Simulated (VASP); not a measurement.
# Settings for ZnO: electron localisation function

ZnO, P6_3mc (no. 186), 4 atoms in the cell. R2SCAN, electron localisation function; PAW potentials Zn, O (PBE set). VASP 6.6.1.

Wanted: ELF at bond middles within 0.01; largest ELF outside the core and semicore shells within 0.02.

POSCAR:
```
ZnO
1.0
    3.2493080000      0.0000000000      0.0000000000
   -1.6246540000      2.8139832727      0.0000000000
    0.0000000000      0.0000000000      5.2057090000
Zn O
2 2
Direct
    0.6666666667      0.3333333333      0.0000000000
    0.3333333333      0.6666666667      0.5000000000
    0.3333333333      0.6666666667      0.8790100000
    0.6666666667      0.3333333333      0.3790100000
```

The series start from Cutoff ENCUT (eV): 500; k mesh: 7 × 7 × 4; PREC: Accurate; SCF threshold EDIFF (eV): 1e-6. Each series keeps the choices made before it, and each single choice may use up half of a tolerance.

## Cutoff ENCUT (eV)

| Cutoff ENCUT (eV) | ELF at bond middles, largest deviation | Largest ELF outside the core and semicore shells | SCF iterations | Time (s) |
|---|---|---|---|---|
| 300 | 0.030 | 0.838 | 25 | 14 |
| 400 | 0.013 | 0.837 | 26 | 21 |
| 500 | 0.022 | 0.838 | 25 | 24 |
| 700 (reference) | 0.000 | 0.840 | 23 | 26 |

Chosen: 700; the next looser run is off by more than half of the tolerance, so convergence isn't shown beyond this value.

## k mesh

| k mesh | ELF at bond middles, largest deviation | Largest ELF outside the core and semicore shells | SCF iterations | Time (s) |
|---|---|---|---|---|
| 4 × 4 × 2 | 0.000 | 0.840 | 27 | 17 |
| 5 × 5 × 3 | 0.000 | 0.840 | 25 | 16 |
| 7 × 7 × 4 | 0.000 | 0.840 | 23 | 26 |
| 10 × 10 × 6 | 0.000 | 0.840 | 23 | 56 |
| 14 × 14 × 8 (reference) | 0.000 | 0.840 | 23 | 111 |

Chosen: 4 × 4 × 2, the loosest value from which every tighter one stays within half of the tolerance.

## PREC

| PREC | ELF at bond middles, largest deviation | Largest ELF outside the core and semicore shells | SCF iterations | Time (s) |
|---|---|---|---|---|
| Normal | 0.011 | 0.838 | 27 | 11 |
| Accurate (reference) | 0.000 | 0.840 | 27 | 17 |

Chosen: Accurate; the one before it in the list is off by more than half of the tolerance.

## SCF threshold EDIFF (eV)

| SCF threshold EDIFF (eV) | ELF at bond middles, largest deviation | Largest ELF outside the core and semicore shells | SCF iterations | Time (s) |
|---|---|---|---|---|
| 0.001 | 0.000 | 0.839 | 18 | 9.8 |
| 0.0001 | 0.000 | 0.840 | 22 | 12 |
| 1e-6 (reference) | 0.000 | 0.840 | 27 | 17 |

Chosen: 0.001.

## All choices together

| Input | ELF at bond middles, largest deviation | Largest ELF outside the core and semicore shells | Time (s) |
|---|---|---|---|
| program defaults, k points 0.5 per Å apart (naive) | 0.038 | 0.846 | 4.0 |
| chosen settings | 0.000 | 0.839 | 9.8 |
| reference settings throughout | 0.000 | 0.840 | 111 |

The chosen settings stay within the tolerance of the reference run, but the reference itself isn't shown to be converged in: Cutoff ENCUT (eV).

Values of the reference run: ELF at bond middles: 0.2736.

## The input

INCAR:
```
SYSTEM = ZnO
  PREC = Accurate
  ENCUT = 700
  EDIFF = 0.001
  ISMEAR = 0
  SIGMA = 0.02
  LASPH = .TRUE.
  LREAL = .FALSE.
  ALGO = Normal
  NELM = 120
  LWAVE = .FALSE.
  LCHARG = .FALSE.
  NBANDS = 26
  METAGGA = R2SCAN
  LMIXTAU = .TRUE.
  LELF = .TRUE.
  NPAR = 1
```

KPOINTS:
```
Automatic mesh
0
Gamma
  4 4 2
  0 0 0
```

Commands:
```
cat potpaw_PBE.64/Zn/POTCAR potpaw_PBE.64/O/POTCAR > POTCAR
mpirun -np 4 vasp_std > vasp.out
```

The chosen input took VASP 6.6.1 9.8 s on 4 cores (Intel Xeon 6975P-C (Granite Rapids)), a shared host.

## An input that fails: ELF asked in a non-collinear run

It ends without the result that was asked for.

Changes against the starting input:
```
- NBANDS = 26
+ LNONCOLLINEAR = True
+ MAGMOM = 12*0
- vasp_std
+ vasp_ncl
```
